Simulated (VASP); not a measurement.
Write the native input for VASP 6.6.1 that does the following.

```
Task                   : single point
Functional             : PBEsol
Potentials or basis    : VASP PAW PBE potentials, release 64 (Si)
Cutoff                 : 520 eV
k mesh                 : 12 × 12 × 11
Occupations            : fermi-dirac, width 0.05 eV
Spin                   : no spin polarisation
Dipole correction      : no
Further INCAR settings : ALGO = Normal; EDIFF = 1e-06; NBANDS = 8
```

The structure of Si lies in POSCAR:

```
Si
1.0
    2.6044910000      0.0051710000     -0.0114580000
   -1.2977680000      2.2582760000     -0.0087210000
   -0.0107840000     -0.0157040000      2.4911460000
Si
1
Direct
   -0.0120970000     -0.0127870000     -0.0156780000
```

This cell differs from its parent crystal: the cell strained at random.

These files were run (other wordings do the same):

INCAR

```
PREC     = Accurate       # precision mode
ENCUT    = 520            # plane-wave cutoff, eV
EDIFF    = 1E-6           # SCF threshold, eV
ISMEAR   = -1             # smearing method
SIGMA    = 0.05           # smearing width, eV
LREAL    = F              # projectors in reciprocal space
LASPH    = T              # aspherical terms in the spheres
NELM     = 100            # most SCF steps
ALGO     = Normal         # electronic algorithm
ISIF     = 2              # what is computed and relaxed
LWAVE    = F              # write WAVECAR
LCHARG   = F              # write CHGCAR
GGA      = PS             # functional
NBANDS   = 8              # bands
```

KPOINTS

```
regular mesh
0
Gamma
  12 12 11
```

Potentials or basis: VASP PAW PBE potentials, release 64 (Si).

Command:

```console
$ cat potpaw_PBE.64/Si/POTCAR > POTCAR
$ mpirun -np 1 vasp_std > vasp.out
```

Results of the run:

```json
{"Pressure": "0.6 GPa", "Band gap on the k mesh": "zero (band 2 reaches 17.01 eV, above the bottom of band 3 at 5.08 eV)"}
```

Caveat: the cell differs from its parent crystal (the cell strained at random); the PAW data sets were made with another functional, which shifts forces and pressure a little.

Wall time 75 s on 1 thread of Intel Xeon 8259CL, with other jobs on the host, peak memory 0.18 GiB.
